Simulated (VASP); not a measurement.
# CaNi2: single point with PBE

CaNi2:

```
CELL_PARAMETERS angstrom
0.00000 3.56266 3.56266
3.56266 0.00000 3.56266
3.56266 3.56266 0.00000
ATOMIC_POSITIONS crystal
Ni 0.12500 0.12500 0.62500
Ni 0.12500 0.62500 0.12500
Ni 0.62500 0.12500 0.12500
Ni 0.12500 0.12500 0.12500
Ca 0.75000 0.75000 0.75000
Ca 0.50000 0.50000 0.50000
```

The cell is a database's computed one.

```
Program                : VASP 6.6.1
Task                   : single point
Functional             : PBE
Potentials or basis    : VASP PAW PBE potentials, release 64 (Ni, Ca_sv)
Cutoff                 : 520 eV
k mesh                 : 7 × 7 × 7
Occupations            : gaussian, width 0.015 eV
Spin                   : collinear spin, ferromagnetic start
Starting moments       : [1.0, 1.0, 1.0, 1.0, 0.0, 0.0] μB
Further INCAR settings : ALGO = Normal; EDIFF = 1e-06
```

The pressure is 3.2 GPa. The band gap on the k mesh is none (metal or under the smearing width), the net moment is 0.60 μB per cell and the site moments are Ni +0.15; Ca -0.00 μB. The valence electrons inside the program's atomic spheres are Ni 9.25; Ca 8.29.

Levels at points of the mesh, in eV from the Fermi level:
Spin up:
| k point | band 28 | band 29 | band 30 | band 31 | band 32 | band 33 |
| --- | --- | --- | --- | --- | --- | --- |
| (0.00, 0.00, 0.00) | 0.03 | 0.03 | 0.49 | 0.49 | 0.62 | 0.62 |
Spin down:
```tsv
k point	band 26	band 27	band 28	band 29	band 30	band 31	band 32	band 33	band 34	band 35
(0.00, 0.00, 0.00)	-0.66	0.21	0.21	0.21	0.49	0.49	0.62	0.62	0.62	0.93
```

Run time: 3.1 min on 1 thread of Intel(R) Xeon(R) Platinum 8488C (Sapphire Rapids) (shared host), peak memory 0.34 GiB.
